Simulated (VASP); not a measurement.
Set up this calculation in VASP 6.6.1, as the native input.

```yaml
Task: single point
Functional: PBEsol
Dispersion: D3(BJ)
Potentials_or_basis: VASP PAW PBE potentials, release 64 (Ca_sv)
Cutoff: 520 eV
k_mesh: 10 × 10 × 10
Occupations: methfessel-paxton, width 0.2 eV
Spin: no spin polarisation
Dipole_correction: no
Further_INCAR_settings: ALGO = Normal; EDIFF = 1e-07; NBANDS = 11
```

The structure of Ca lies in POSCAR:

```
Ca
1.0
   -2.1522969190      2.1522969190      2.0443108008
    2.1522969190     -2.1522969190      2.0443108008
    2.1522969190      2.1522969190     -2.0443108008
Ca
1
Direct
    0.5000000000      0.5000000000      0.0000000000
```

These files were run (other wordings do the same):

INCAR

```
PREC = Accurate
ENCUT = 520
EDIFF = 1E-7
ISMEAR = 1
SIGMA = 0.2
LREAL = False
LASPH = True
NELM = 100
ALGO = Normal
ISIF = 2
LWAVE = False
LCHARG = False
GGA = PS
IVDW = 12
NBANDS = 11
```

KPOINTS

```
Automatic mesh
0
Gamma
  10 10 10
```

Potentials or basis: VASP PAW PBE potentials, release 64 (Ca_sv).

Run with:

```sh
$ cat potpaw_PBE.64/Ca_sv/POTCAR > POTCAR
$ mpirun -np 1 vasp_std > vasp.out
```

Results of the run:

```yaml
Pressure: 0.0 GPa
Band_gap_on_the_k_mesh: zero (band 5 reaches 2.56 eV, above the bottom of band 6 at 2.29 eV)
Dispersion_energy_per_atom: -0.267 eV
```

Caveat: the PAW data sets were made with another functional, which shifts forces and pressure a little; pairwise dispersion overbinds metals, which lowers pressure and volume.

Run time: 54 s on 1 thread of AMD EPYC 7R43 64-Core Processor (Zen 3) (shared host), peak memory 0.16 GiB.
